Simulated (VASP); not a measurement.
# CaZrN2 (R-3m) in VASP: single point with PBEsol

Aim: the single point of CaZrN2 with PBEsol.

Everything below comes from runs of VASP 6.6.1. Logs are shortened: lines on timing, memory, paths and dates and some standing lists are left out, and cuts for length are marked.

## Step 1: The cell of the first run

It takes space group R-3m (No. 166, trigonal). Conventional cell: a = 3.286 Å, b = 3.286 Å, c = 16.668 Å, α = 90.00°, β = 90.00°, γ = 120.00°. Ca (site symmetry -3m) has 6 N at 2.47 Å and 6 Ca at 3.29 Å and 6 Zr at 3.36 Å within 3.4 Å. Zr (site symmetry -3m) has 6 N at 2.24 Å within 3.0 Å. N (site symmetry 3m) has 3 Zr at 2.24 Å and 3 Ca at 2.47 Å and 3 N at 3.06 Å within 3.1 Å.

## Step 2: Single point, PBEsol

File INCAR:

```
PREC = Accurate
ENCUT = 520
EDIFF = 1E-7
ISMEAR = 0
SIGMA = 0.02
LREAL = F
LASPH = T
NELM = 60
ALGO = Normal
ISIF = 2
LWAVE = F
LCHARG = F
GGA = PS
NBANDS = 24
```

File KPOINTS:

```
regular mesh
0
Gamma
  12 12 12
```

File POSCAR:

```
CaZrN2
1.0
    1.6429522507      0.9485589242      5.5559416450
   -1.6429522507      0.9485589242      5.5559416450
    0.0000000000     -1.8971178484      5.5559416450
Ca Zr N
1 1 2
Direct
    0.0000000000      0.0000000000      0.0000000000
    0.5000000000      0.5000000000      0.5000000000
    0.2385333069      0.2385333069      0.2385333069
    0.7614666931      0.7614666931      0.7614666931
```

Potentials or basis: VASP PAW PBE potentials, release 64 (Ca_sv, Zr_sv, N).

The run is started by

```bash
cat potpaw_PBE.64/Ca_sv/POTCAR potpaw_PBE.64/Zr_sv/POTCAR potpaw_PBE.64/N/POTCAR > POTCAR
mpirun -np 1 vasp_std > vasp.out
```

OUTCAR:

```text
PREC = Accurate
   ENCUT = 520
   EDIFF = 1E-7
   ISMEAR = 0
   LREAL = F
   LASPH = T
   NELM = 60
   ISIF = 2
   GGA = PS

 ion  position               nearest neighbor table
   1  0.000  0.000  0.000-   4 2.47   3 2.47   4 2.47   4 2.47   3 2.47   3 2.47   2 3.36   2 3.36
                             2 3.36   2 3.36   2 3.36   2 3.36
   2  0.500  0.500  0.500-   3 2.24   4 2.24   3 2.24   3 2.24   4 2.24   4 2.24   1 3.36   1 3.36
                             1 3.36   1 3.36   1 3.36   1 3.36
   3  0.239  0.239  0.239-   2 2.24   2 2.24   2 2.24   1 2.47   1 2.47   1 2.47
   4  0.761  0.761  0.761-   2 2.24   2 2.24   2 2.24   1 2.47   1 2.47   1 2.47

  LATTYP: Found a trigonal (rhomboedric) cell.
 ALAT       =     5.8709065478
 COS(alpha) =     0.8433719489

  Lattice vectors:

 A1 = (   1.6429522507,   0.9485589242,   5.5559416450)
 A2 = (  -1.6429522507,   0.9485589242,   5.5559416450)
 A3 = (   0.0000000000,  -1.8971178484,   5.5559416450)

Analysis of symmetry for initial positions (statically):
=====================================================================
 Subroutine PRICEL returns:
 Original cell was already a primitive cell.

 Routine SETGRP: Setting up the symmetry group for a
 trigonal (rhombohedral) supercell.

 Subroutine GETGRP returns: Found 12 space group operations
 (whereof 12 operations were pure point group operations)
 out of a pool of 12 trial point group operations.

The static configuration has the point symmetry D_3d.

Analysis of symmetry for dynamics (positions and initial velocities):
=====================================================================
 Subroutine PRICEL returns:
 Original cell was already a primitive cell.

 Routine SETGRP: Setting up the symmetry group for a
 trigonal (rhombohedral) supercell.

 Subroutine GETGRP returns: Found 12 space group operations
 (whereof 12 operations were pure point group operations)
 out of a pool of 12 trial point group operations.

The dynamic configuration has the point symmetry D_3d.

 Subroutine INISYM returns: Found 12 space group operations
 (whereof 12 operations are pure point group operations),
 and found     1 'primitive' translations

----------------------------------------------------------------------------------------

                                     Primitive cell

  volume of cell :      51.9515

  direct lattice vectors                    reciprocal lattice vectors
     1.642952251  0.948558924  5.555941645     0.304330208  0.175705127  0.059995831
    -1.642952251  0.948558924  5.555941645    -0.304330208  0.175705127  0.059995831
     0.000000000 -1.897117848  5.555941645     0.000000000 -0.351410255  0.059995831

  length of vectors
     5.870906548  5.870906548  5.870906548     0.356494975  0.356494975  0.356494975

  position of ions in fractional coordinates (direct lattice)
     0.000000000  0.000000000  0.000000000
     0.500000000  0.500000000  0.500000000
     0.238533307  0.238533307  0.238533307
     0.761466693  0.761466693  0.761466693

  ion indices of the primitive-cell ions
   primitive index   ion index
                 1           1
                 2           2
                 3           3
                 4           4

----------------------------------------------------------------------------------------

 KPOINTS: regular mesh

Automatic generation of k-mesh.
 Grid dimensions read from file:
 generate k-points for:   12   12   12

 Generating k-lattice:

  Cartesian coordinates                     Fractional coordinates (reciprocal lattice)
     0.025360851  0.014642094  0.004999653     0.083333333 -0.000000000 -0.000000000
    -0.025360851  0.014642094  0.004999653    -0.000000000  0.083333333 -0.000000000
     0.000000000 -0.029284188  0.004999653    -0.000000000 -0.000000000  0.083333333

  Length of vectors
     0.029707915  0.029707915  0.029707915

  Shift w.r.t. Gamma in fractional coordinates (k-lattice)
     0.000000000  0.000000000  0.000000000

 Subroutine IBZKPT returns following result:
 ===========================================

 Found    189 irreducible k-points:

 Following reciprocal coordinates:
            Coordinates               Weight
  0.000000  0.000000  0.000000      1.000000
  0.083333  0.000000 -0.000000      6.000000
  0.166667  0.000000 -0.000000      6.000000
  0.250000  0.000000 -0.000000      6.000000
  0.333333  0.000000 -0.000000      6.000000
  0.416667  0.000000  0.000000      6.000000
[... 16 lines left out ...]
  0.500000  0.166667 -0.000000     12.000000
 -0.416667  0.166667  0.000000     12.000000
 [... further k-points ...]
   k-points           NKPTS =    189   k-points in BZ     NKDIM =    189   number of bands    NBANDS=     24
   number of dos      NEDOS =    301   number of ions     NIONS =      4
   total plane-waves  NPLWV = 110592
   dimension x,y,z NGX =    48 NGY =   48 NGZ =   48
   dimension x,y,z NGXF=    96 NGYF=   96 NGZF=   96
   ions per type =               1   1   2
   NGX,Y,Z   is equivalent  to a cutoff of  13.59, 13.59, 13.59 a.u.
   NGXF,Y,Z  is equivalent  to a cutoff of  27.18, 27.18, 27.18 a.u.
 SYSTEM =  unknown system
   PREC   = accura    normal or accurate (medium, high low for compatibility)
   ISTART =      0    job   : 0-new  1-cont  2-samecut
   ICHARG =      2    charge: 1-file 2-atom 10-const
   ISPIN  =      1    spin polarized calculation?
   LNONCOLLINEAR =      F non collinear calculations
   LSORBIT =      F    spin-orbit coupling
   LASPH  =      T    aspherical Exc in radial PAW
   ENCUT  =  520.0 eV  38.22 Ry    6.18 a.u.  10.92 10.92 10.92*2*pi/ulx,y,z
   NELM   =     60;   NELMIN=  2; NELMDL= -5     # of ELM steps
   EDIFF  = 0.1E-06   stopping-criterion for ELM
   LREAL  =      F    real-space projection
   EDIFFG = 0.1E-05   stopping-criterion for IOM
   NSW    =      0    number of steps for IOM
   IBRION =     -1    ionic relax: 0-MD 1-quasi-New 2-CG
   NFREE  =      0    steps in history (QN), initial steepest desc. (CG)
   ISIF   =      2    stress and relaxation
   ISYM   =      2    0-nonsym 1-usesym 2-fastsym
   POTIM  = 0.5000    time-step for ionic-motion
   TEBEG  =    0.0;   TEEND  =   0.0 temperature during run
   PSTRESS=    0.0 pullay stress
   NELECT =      32.0000    total number of electrons
   NUPDOWN=      -1.0000    fix difference up-down
   EMIN   =  10.00;   EMAX   =-10.00  energy-range for DOS
   EFERMI =   0.00;   METHOD = LEGACY
   ISMEAR =     0;   SIGMA  =   0.02  broadening in eV -4-tet -1-fermi 0-gaus
   EFERMI_NEDOS =   21; number of points for ismear=-14 and -15
   IALGO  =     38    algorithm
   IMIX   =      4    mixing-type and parameters
     AMIX     =   0.40;   BMIX     =  1.00
     AMIX_MAG =   1.60;   BMIX_MAG =  1.00
  volume/ion in A,a.u.               =      12.99        87.65
  Fermi-wavevector in a.u.,A,eV,Ry     =   1.392918  2.632233 26.398289  1.940219
  Thomas-Fermi vector in A             =   2.516614
   LORBIT       =      0    0 simple, 1 ext, 2 COOP (PROOUT), +10 PAW based schemes
   GGA     = PS    functional components
   LHFCALC =     F    Hartree Fock is set to
   AEXX    =    0.0000 exact exchange contribution
   IVDW    =     0    specifies the selected vdW correction
   LEPSILON=     F    determine dielectric tensor
   LRPA    =     F    only Hartree local field effects (RPA)
 non-spin polarized calculation
 Gauss-broadening in eV      SIGMA  =   0.02
  energy-cutoff  :      520.00
  volume of cell :       51.95
 maximum number of plane-waves:      1416
 NGX is ok and might be reduce to    48
   NGX = 21   NGY = 21   NGZ = 21

 number of electron      32.0000001 magnetization

 Free energy of the ion-electron system (eV)
  ---------------------------------------------------
  ext. energy  EPLUGINS =         0.00000000
  ---------------------------------------------------
  free energy    TOTEN  =       -35.05036934 eV

  energy without entropy =      -35.05036934  energy(sigma->0) =      -35.05036934

 E-fermi :   6.9198     XC(G=0): -11.7016

 val. band max:        6.6678618884   @ k =   0.0000   0.0000   0.0000
 cond. band min:       7.0236624971   @ k =   0.5000   0.5000  -0.0000
 fundamental gap:      0.3558006087
 Fermi energy:         6.9198378504

 k-point     1 :       0.0000    0.0000    0.0000
  band No.  band energies     occupation
      1     -41.2289      2.00000
      2     -31.8726      2.00000
      3     -19.5339      2.00000
      4     -19.0006      2.00000
      5     -19.0006      2.00000
      6     -13.1585      2.00000
[... 16 lines left out ...]
     23      12.8358      0.00000
     24      13.2884      0.00000

 k-point     2 :       0.0833    0.0000   -0.0000
  band No.  band energies     occupation
      1     -41.2234      2.00000
      2     -31.8661      2.00000
      3     -19.5202      2.00000
      4     -19.0581      2.00000
      5     -19.0119      2.00000
      6     -13.1478      2.00000
[... 16 lines left out ...]
     23      12.8392      0.00000
     24      13.1984      0.00000

 k-point     3 :       0.1667    0.0000   -0.0000
  band No.  band energies     occupation
      1     -41.2085      2.00000
      2     -31.8484      2.00000
      3     -19.4829      2.00000
      4     -19.2116      2.00000
      5     -19.0427      2.00000
      6     -13.1180      2.00000
[... 16 lines left out ...]
     23      12.7481      0.00000
     24      13.2790      0.00000
[... 514 lines left out ...]
 k-point    23 :       0.5000    0.1667   -0.0000
  band No.  band energies     occupation
      1     -41.1468      2.00000
      2     -31.7748      2.00000
      3     -19.6978      2.00000
      4     -19.3283      2.00000
      5     -19.2775      2.00000
      6     -13.4288      2.00000
[... 16 lines left out ...]
     23      14.2776      0.00000
     24      14.3798      0.00000

 k-point    24 :      -0.4167    0.1667    0.0000
  band No.  band energies     occupation
      1     -41.1420      2.00000
      2     -31.7690      2.00000
      3     -19.7304      2.00000
      4     -19.3133      2.00000
      5     -19.3017      2.00000
      6     -13.4609      2.00000
[... 16 lines left out ...]
     23      14.0738      0.00000
     24      14.4142      0.00000

 [... further k-points ...]

------------------------ aborting loop because EDIFF is reached ----------------------------------------

  FORCE on cell =-STRESS in cart. coord.  units (eV):
  Direction    XX          YY          ZZ          XY          YZ          ZX
  --------------------------------------------------------------------------------------
  -------------------------------------------------------------------------------------
  Total        0.1482833      0.1482833      0.1665176      0.0000000      0.0000000     -0.0000000
  in kB        4.5730366      4.5730366      5.1353808      0.0000000      0.0000000     -0.0000000
  external PRESSURE =       4.7604847 kB  Pullay stress =       0.0000000 kB

 VOLUME and BASIS-vectors are now :
 -----------------------------------------------------------------------------
  energy-cutoff  :      520.00
  volume of cell :       51.95
      direct lattice vectors                 reciprocal lattice vectors
     1.642952251  0.948558924  5.555941645     0.304330208  0.175705127  0.059995831
    -1.642952251  0.948558924  5.555941645    -0.304330208  0.175705127  0.059995831
     0.000000000 -1.897117848  5.555941645     0.000000000 -0.351410255  0.059995831

 POSITION                                       TOTAL-FORCE (eV/Angst)
 -----------------------------------------------------------------------------------
      0.00000      0.00000      0.00000         0.000000     -0.000000      0.000000
      0.00000      0.00000      8.33391        -0.000000      0.000000      0.000000
      0.00000      0.00000      3.97583         0.000000     -0.000000     -0.008274
      0.00000      0.00000     12.69199         0.000000      0.000000      0.008274
 -----------------------------------------------------------------------------------
    total drift:                                0.000000      0.000000      0.000000

  FREE ENERGIE OF THE ION-ELECTRON SYSTEM (eV)
  ---------------------------------------------------
  free  energy   TOTEN  =       -35.0503693444 eV

  energy  without entropy=      -35.0503693444  energy(sigma->0) =      -35.05036934
```

Run time: 24 min. Hardware: 1 thread of Intel Xeon 8259CL, shared host; peak memory 0.49 GiB.

Results:

* Free energy: -35.0504 eV
* Pressure: 0.5 GPa
* Largest force: 0.008 eV/Å
* Band gap on the k mesh: 0.36 eV (least direct gap 0.97 eV)

Forces on the atoms (eV/Å):
```
Ca   0.000  0.000  0.000
Zr   0.000  0.000  0.000
N    0.000  0.000 -0.008
N    0.000  0.000  0.008
```

Levels at points of the mesh, in eV from the valence-band top:
```
           k point  band 14  band 15  band 16  band 17  band 18  band 19
(0.00, 0.00, 0.00)    -0.26     0.00     0.00     2.62     2.62     2.95
(0.50, 0.00, 0.00)    -2.42    -1.74    -1.10     2.12     3.26     5.07
(0.50, 0.50, 0.00)    -2.14    -0.66    -0.62     0.36     5.07     5.11
(0.50, 0.50, 0.50)    -2.21    -0.60    -0.60     2.96     2.96     3.64
```

Caveat: the PAW data sets were made with another functional, which shifts forces and pressure a little.
